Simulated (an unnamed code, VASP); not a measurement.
# BeCo: VASP beside the unnamed code, part 2 of 2

One calculation is typed for both programs; each brings its own data sets and cutoff. How far apart do they land?

VASP 6.6.1 and the unnamed code.

So far: Starting point; VASP: single point, PBEsol, DFT+U.

## Step 3: unnamed code: single point, PBEsol, DFT+U

Level of this step: the unnamed code beside VASP: Kohn-Sham DFT, plane waves, PBEsol, DFT+U (unnamed code).

The unnamed code runs on its default PAW (the set named soft_2) files.

The same cell, functional, mesh and smearing now go to the unnamed code, which takes its cutoff from its data sets.

The input, input.yaml:

```yaml
crystal:
  lattice:
    - [2.606, 0.0, 0.0]
    - [0.0, 2.606, 0.0]
    - [0.0, 0.0, 2.606]
  atoms:
    - { symbol: Co, position: [0.5, 0.5, 0.5], spin: 2.0 }
    - { symbol: Be, position: [0.0, 0.0, 0.0] }
hamiltonian:
  xc: pbesol
  pseudopotentials: { kind: paw }
  hubbard: { sites: [{ species: Co, l: d, u_eff: 2.0 }] }
magnetization:
  spin_polarized: true
kpoints:
  mp_grid: { grid: [7, 7, 7] }
scf:
  occupations: { method: methfessel_paxton, width: 0.1 }
  n_extra_bands: 7
output:
  forces: true
  stress: true
  eigenvalues: true
```

The run is started by

```
$ dft run input.yaml --threads 2 --pin off --max-ram 4608MiB --backend cpu --events-out ev --progress --plain --runs-dir out
```

Numbers of over 12 decimals in the logs are rounded to 6 here.

Output:

```text
Co: projections on atomic orbitals take those of the free atom [Ne] 3s2 3p6 3d7 4s2, of charge +0.00 (hamiltonian.pseudopotentials.projection_atoms); the dataset's partial waves leave at most 1.4e-6 of an orbital's norm unspanned inside its sphere
Be: projections on atomic orbitals take those of the free atom [He] 2s2, of charge +0.00 (hamiltonian.pseudopotentials.projection_atoms); the dataset's partial waves leave at most 1.1e-9 of an orbital's norm unspanned inside its sphere
scf.n_extra_bands = 7 over 10 filled bands (N_el = 19.0): the run solves 17 bands
Engine: dft, x86_64-unknown-linux-gnu
Pseudopotentials: kind: paw
Pseudopotential: Co, paw, valence charge 17, recommended cutoff 420 eV (normal), Co.paw
Pseudopotential: Be, paw, valence charge 2, recommended cutoff 420 eV (normal), Be.paw
Functional definition: PBEsol
  exchange = pbesol_x
  correlation = pbesol_c
Crystal: 2 atoms, lattice volume = 17.698 Å³
Basis set: ecut = 420 eV, 341 PW (Γ), exchange–correlation on 36×36×36 points (8 copies of the dense FFT grid, shifted against one another)
Bands: 17, of which v1, the nominal top of the filled ones, is band 10 counted from 1 (9 counted from 0)
Symmetry: 48 space group operations
Space group: Pm-3m (ITA 221), of the structure as read, at distance tolerance 2.6e-5 Å
Magnetic group: BNS 221.92 (UNI 1594), of the structure as read, at distance tolerance 2.6e-5 Å
k-points: 20 of 343
Non-local potential: Co, projectors of the file, l = 0: 3, l = 1: 2, l = 2: 3, l = 3: 1
Non-local potential: Be, projectors of the file, l = 0: 2, l = 1: 2, l = 2: 1
PAW form: soft (Blöchl's): semilocal exchange-correlation on the pseudo side does not see the compensation charge
PAW frozen core: Co, regenerated for the run's functional, and the local potential with it (the file was generated under x = pbe(κ = 0.804, μ = 0.219515), c = pbe(β = 0.066725))
PAW frozen core: Be, regenerated for the run's functional, and the local potential with it (the file was generated under x = pbe(κ = 0.804, μ = 0.219515), c = pbe(β = 0.066725))
PAW one-centre angular grid: Co, 590 points (default); XC on 64 Gauss nodes
PAW one-centre angular grid: Be, 110 points (default); XC on 64 Gauss nodes
Initial density: superposition of atomic densities (chi_scale 0.1, normalization cell)
Starting moments: Σ|m| = 2 μB on 1 of 2 sites
Initial wavefunctions: pseudopotential atomic-orbital guess
Functional: x = pbesol(κ = 0.804, μ = 0.123457), c = pbesol(β = 0.046)
iter 1 solved again at ethr=1.96e-3 eV; its pass at ethr=3.10e-3 eV (dr2=3.73e-1 eV) is discarded
SCF iter   1: F=—  HF=-5182.153632 eV  |F-HF|=—  |Δ(HF+E_count)|=         —  Δρ=7.46e-2 (↑7.46e-2 ↓2.42e-2)  dr2=3.75e-1  dr2_m=3.48e-1  M=1.254 μB ∫|m|=1.519 μB  β_m=0.30  ethr=1.96e-3  ⟨swp⟩=1.0  Hψ=4210  notcnv=0
preconditioner: auto → none  [insulator: Δε(μ)=0.113 eV  Ē_g=14.622 eV  σ=0.100 eV  W_gap=0.52  n_scr=6 (ndim 8)  ℏωp=29.3 eV  f_vac=0.000  D(μ)=2.09/eV (n_scr^D=26)  ε∞_Penn≈5.0]
SCF iter   2: F=—  HF=-5182.295015 eV  |F-HF|=—  |Δ(HF+E_count)|=   1.41e-1  Δρ=9.57e-2 (↑4.47e-2 ↓9.57e-2)  dr2=4.20e-1  dr2_m=7.74e-1  M=0.893 μB ∫|m|=1.236 μB  β_m=0.30  ethr=1.96e-3  ⟨swp⟩=2.3  Hψ=1164  notcnv=0
SCF iter   3: F=—  HF=-5182.367426 eV  |F-HF|=—  |Δ(HF+E_count)|=   7.24e-2  Δρ=5.46e-2 (↑5.00e-2 ↓5.46e-2)  dr2=1.69e-2  dr2_m=4.38e-1  M=0.883 μB ∫|m|=1.198 μB  β_m=0.30  ethr=1.96e-3  ⟨swp⟩=2.0  Hψ=1188  notcnv=0  defer=60
SCF iter   4: F=—  HF=-5182.444081 eV  |F-HF|=—  |Δ(HF+E_count)|=   7.67e-2  Δρ=5.03e-2 (↑5.03e-2 ↓2.76e-2)  dr2=7.49e-2  dr2_m=2.43e-1  M=0.883 μB ∫|m|=1.174 μB  β_m=0.30  ethr=8.88e-5  ⟨swp⟩=2.0  Hψ=1090  notcnv=0  defer=65
SCF iter   5: F=—  HF=-5182.465148 eV  |F-HF|=—  |Δ(HF+E_count)|=   2.11e-2  Δρ=3.66e-2 (↑2.89e-2 ↓3.66e-2)  dr2=9.23e-3  dr2_m=1.74e-1  M=0.851 μB ∫|m|=1.115 μB  β_m=0.30  ethr=8.88e-5  ⟨swp⟩=2.1  Hψ=1217  notcnv=0  defer=67
SCF iter   6: F=—  HF=-5182.488548 eV  |F-HF|=—  |Δ(HF+E_count)|=   2.34e-2  Δρ=3.28e-2 (↑2.65e-2 ↓3.28e-2)  dr2=6.20e-3  dr2_m=1.42e-1  M=0.801 μB ∫|m|=1.059 μB  β_m=0.30  ethr=4.86e-5  ⟨swp⟩=1.0  Hψ=792  notcnv=0  defer=67
SCF iter   7: F=—  HF=-5182.506067 eV  |F-HF|=—  |Δ(HF+E_count)|=   1.75e-2  Δρ=3.18e-2 (↑2.39e-2 ↓3.18e-2)  dr2=9.76e-3  dr2_m=1.25e-1  M=0.745 μB ∫|m|=1.001 μB  β_m=0.30  ethr=3.26e-5  ⟨swp⟩=1.0  Hψ=631  notcnv=0  defer=67
SCF iter   8: F=—  HF=-5182.523117 eV  |F-HF|=—  |Δ(HF+E_count)|=   1.70e-2  Δρ=3.44e-2 (↑1.84e-2 ↓3.44e-2)  dr2=3.82e-2  dr2_m=1.11e-1  M=0.692 μB ∫|m|=0.943 μB  β_m=0.30  ethr=3.26e-5  ⟨swp⟩=1.2  Hψ=628  notcnv=0  defer=67
Mixer restart at iter 8: flushing history
spin-set hold released at iteration 8 (site moments contracting): the magnetisation degrees of freedom join the quasi-Newton model from the next iteration; the mixer history was flushed
[...]
iteration 15: the input's own smearing fills from here on; a Gaussian of 0.1 eV has filled iterations ahead of it
[...]
SCF 1 converged in 25 iterations: F = -5182.552688 eV  dr2 = 2.49e-12
  greatest PAW one-centre occupation: 1.001 electrons in one spin orbital (limit 2), on the Co atom at site 0 (counted from 0), in its partial waves of l = 1
Symmetry: 1 space group operations
k-points: 172 of 343 (time reversal used)
Starting moments: Σ|m| = 3 μB on 1 of 2 sites
[...]
preconditioner: auto → none  [metal: Δε(μ)=0.061 eV  Ē_g=14.840 eV  σ=0.100 eV  W_gap=0.31  n_scr=6 (ndim 8)  ℏωp=29.3 eV  f_vac=0.000  D(μ)=1.96/eV (n_scr^D=26)  sad-step TF]
[...]
SCF iter   8: F=—  HF=-5182.547784 eV  |F-HF|=—  |Δ(HF+E_count)|=   8.59e-4  Δρ=1.20e-3 (↑1.20e-3 ↓2.24e-4)  dr2=1.29e-4  dr2_m=7.86e-5  M=0.620 μB ∫|m|=0.757 μB  β_m=0.65  ethr=2.49e-6  ⟨swp⟩=2.2  Hψ=8793  notcnv=0  defer=572
SCF iter   9: F=—  HF=-5182.547850 eV  |F-HF|=—  |Δ(HF+E_count)|=   6.66e-5  Δρ=3.92e-4 (↑3.92e-4 ↓1.63e-4)  dr2=3.54e-5  dr2_m=3.93e-6  M=0.606 μB ∫|m|=0.739 μB  β_m=0.83  ethr=6.81e-7  ⟨swp⟩=1.8  Hψ=6337  notcnv=0  defer=572
SCF iter  10: F=—  HF=-5182.544329 eV  |F-HF|=—  |Δ(HF+E_count)|=         —  Δρ=1.53e-3 (↑1.51e-3 ↓1.53e-3)  dr2=2.67e-6  dr2_m=3.70e-4  M=0.610 μB ∫|m|=0.738 μB  β_m=0.83  ethr=1.86e-7  ⟨swp⟩=1.8  Hψ=6382  notcnv=0  defer=572
Mixer restart at iter 10: flushing history
iteration 10: the input's own smearing fills from here on; a Gaussian of 0.1 eV has filled iterations ahead of it
SCF iter  11: F=—  HF=-5182.544419 eV  |F-HF|=—  |Δ(HF+E_count)|=   9.04e-5  S|Δr|=    0.00e0  Δρ=1.05e-3 (↑9.75e-4 ↓1.05e-3)  dr2=1.85e-6  dr2_m=1.66e-4  M=0.615 μB ∫|m|=0.744 μB  β_m=0.59  ethr=1.41e-8  ⟨swp⟩=2.3  Hψ=8277  notcnv=0  defer=572
SCF iter  12: F=—  HF=-5182.544475 eV  |F-HF|=—  |Δ(HF+E_count)|=   5.57e-5  S|Δr|=    0.00e0  Δρ=5.97e-4 (↑5.97e-4 ↓1.23e-4)  dr2=2.82e-5  dr2_m=2.02e-5  M=0.620 μB ∫|m|=0.752 μB  β_m=0.75  ethr=9.74e-9  ⟨swp⟩=2.2  Hψ=8161  notcnv=0  defer=572
SCF iter  13: F=—  HF=-5182.544510 eV  |F-HF|=—  |Δ(HF+E_count)|=   3.48e-5  S|Δr|=    0.00e0  Δρ=1.01e-3 (↑4.04e-4 ↓1.01e-3)  dr2=2.25e-4  dr2_m=1.86e-5  M=0.627 μB ∫|m|=0.758 μB  β_m=0.53  ethr=9.74e-9  ⟨swp⟩=2.5  Hψ=9346  notcnv=0  defer=572  recentre
SCF iter  14: F=—  HF=-5182.544485 eV  |F-HF|=—  |Δ(HF+E_count)|=   2.50e-5  S|Δr|=    0.00e0  Δρ=2.19e-4 (↑2.19e-4 ↓3.98e-5)  dr2=5.06e-6  dr2_m=2.19e-6  M=0.624 μB ∫|m|=0.757 μB  β_m=0.63  ethr=9.74e-9  ⟨swp⟩=2.1  Hψ=8712  notcnv=0  defer=572
SCF iter  15: F=—  HF=-5182.544486 eV  |F-HF|=—  |Δ(HF+E_count)|=   1.49e-6  S|Δr|=    0.00e0  Δρ=2.77e-5 (↑2.77e-5 ↓2.47e-5)  dr2=9.28e-9  dr2_m=1.06e-7  M=0.627 μB ∫|m|=0.759 μB  β_m=0.81  ethr=5.26e-10  ⟨swp⟩=7.0  Hψ=25235  notcnv=0
SCF iter  16: F=-5182.544486 eV  HF=-5182.544486 eV  |F-HF|=1.19e-9  |Δ(HF+E_count)|=   1.63e-7  S|Δr|=    0.00e0  Δρ=5.82e-6 (↑3.10e-6 ↓5.82e-6)  dr2=2.92e-9  dr2_m=2.55e-9  M=0.627 μB ∫|m|=0.760 μB  ethr=4.89e-11  ⟨swp⟩=3.1  Hψ=14122  notcnv=0
SCF 2 converged in 16 iterations: F = -5182.544486 eV  dr2 = 2.92e-9
this state was not tested for a lower state beside it, because cold or Methfessel-Paxton smearing, or corrected tetrahedra, fill the levels in a way that the test cannot read (fill_not_monotonic; see scf.lower_state_search)
SCF converged after 25 iterations
Magnetization: 0.3012 μB (9.6506 up, 9.3494 down)
Absolute magnetization: 0.3291 μB (∫|ρ↑−ρ↓|, with the PAW one-centre terms)
Spin contamination: 0.0023 ħ² per cell (⟨S²⟩ above its minimum at these occupations)
Per-site moments (μB) at R_I (Å): [(0.304646, 0.930956), (-0.00971576, 0.930956)]
Free energy (F): -5182.552688 eV
Harris-Foulkes:  -5182.552688 eV  (|F-HF|=3.09e-11)
Internal energy: -5182.552512 eV  (E = F + TS)
E sigma→0 (E₀):  -5182.552644 eV
Entropy (-TS):   -0.000176 eV (-0.088 meV/atom)
Fermi energy:    14.052799 eV
--- Per-component energies (eV) ---
  E_band       = -287.790308
  E_kinetic    = 478.417596
  E_local      = -3411.032831  (includes V_loc(G=0)·N_el)
  E_nonlocal   = 462.901894
  E_hartree    = 1453.554750
  E_xc         = -178.156800
  E_vxc        = -226.372839  (∫ρ·V_xc dr)
  E_hubbard    = 1.385022  (on-site DFT+U / exact-exchange correction)
  E_vhub       = -5.472831  (the Hubbard potential's part of the band-sum identity)
  E_paw        = -1542.378298  (= ΣΔE_a)
  E_vpaw       = -493.340989  (= ΣTr[D̂ρ^β])
  E_aug_tail   = 0.000100  (compensation charges beyond the density's cutoff)
  E_ewald      = -2447.441898
  E_core_change = 0.197951  (= ΣΔE_core)
  E_smearing   = -0.000176  (= −TS)
  E_closure    = -0.000000  (closes the sum)
  Σ components = -5182.552688   (vs F -5182.552688, Δ=0.00e0)
--- Forces (eV/Å), atoms counted from 1 ---
  atom   1  Co     0.00000000    -0.00000000    -0.00000000
  atom   2  Be    -0.00000000    -0.00000000     0.00000000
  max |Σ_I F_I| component: 9.57e-29 eV/Å
--- Stress (GPa, compression-positive) ---
      -10.806997      -0.000000      -0.000000
        0.000000     -10.806997       0.000000
       -0.000000       0.000000     -10.806997
  P = ⅓ Tr σ = -10.8070 GPa (-108.070 kbar)
--- Band table (eV; the first three rows and the last of 40) ---
  k-point 0 ↑: bands = [... 6 lower, 11.2873, 13.6548, 13.6548, 13.6548, 21.8746, 21.8746, 21.8746, 29.4565, ... 3 higher]
  k-point 1 ↑: bands = [... 6 lower, 11.3773, 13.3822, 13.3822, 13.6736, 20.0122, 22.5420, 22.5420, 29.4739, ... 3 higher]
  k-point 2 ↑: bands = [... 6 lower, 11.5863, 12.8508, 12.8508, 13.7163, 17.2515, 24.2374, 24.2374, 29.5211, ... 3 higher]
  k-point 19 ↓: bands = [... 6 lower, 10.3142, 14.7851, 14.7851, 18.0063, 20.1405, 20.1405, 23.0407, 23.2414, ... 3 higher]
Occupation matrices written to <dir>
```

Elapsed: 13 s, on 2 threads of AMD EPYC 7R43, shared host; peak memory 0.47 GiB.

The run ends at a pressure of -10.81 GPa.

## Step 4: Comparison

Known differences besides the PAW data sets themselves: U acts on the PAW sphere in VASP and on atomic orbitals in the unnamed code, so only states and trends compare; the data sets hold 19 valence electrons in the unnamed code (default PAW (the set named soft_2) files) and 11 in VASP; the cutoff is 420 eV in the unnamed code and 350 eV in VASP; the unnamed code makes its cores anew for this functional, VASP keeps those of its PBE data sets; site moments are counted in spheres of each program's own size. Total energies have different zeros and are not compared.

Both answers:

```
          quantity  unnamed   VASP  difference
    pressure (GPa)  -10.81  -12.01       +1.20
 total moment (μB)    0.30    0.52       -0.22
moment on Co1 (μB)    0.30    0.57       -0.26
```

By their total or site moments the two runs ended in different magnetic states; the other differences may follow from that, so they don't measure the programs' precision. The unnamed code's pressure holds a Pulay correction of 0.11 GPa; VASP's holds none.

## Step 5: Looking for the cause

The difference is large enough to ask for its cause, so further runs change the set-up of one program at a time, as the table lists.

```
                                                                                             run  difference in moment on Co1 (μB)
                                                                                        as above                             -0.26
a start from the moments at which VASP ended, with the unnamed code's search for lower states switched off                              0.12
                                  cores kept as stored, as VASP does, whose cores stay as stored                             -0.26
```

## Step 6: Results

```
difference in moment on Co1 (single point, PBEsol, DFT+U) : -0.26 μB
```

**Reading.** The difference in moment on Co1 is -0.26 μB (single point, PBEsol, DFT+U). The runs ended with unlike moments, so this pair says little about numerical agreement. For single point, PBEsol, DFT+U: with a start from the moments at which VASP ended, with the unnamed code's search for lower states switched off the difference in moment on Co1 shrinks in size, from -0.26 to 0.12 μB. In the unnamed code the state reached from VASP's moments (total 0.63 μB) lies 4 meV/atom above the first one. How closely two codes agree says nothing of how well the functional describes the real material.

[Lines on the potential files, build, host, timing and source positions are cut from VASP's logs without a mark.]

[Logs are printed without paths, hosts, clocks, repeated set-up lines and the standing remarks that a program may print on its own settings, such as how far it seeks lower states.]

[Hosts, paths, dates, database ids (printed as entryN), source tags and the programs' standing remarks are cut or masked in the printed files.]
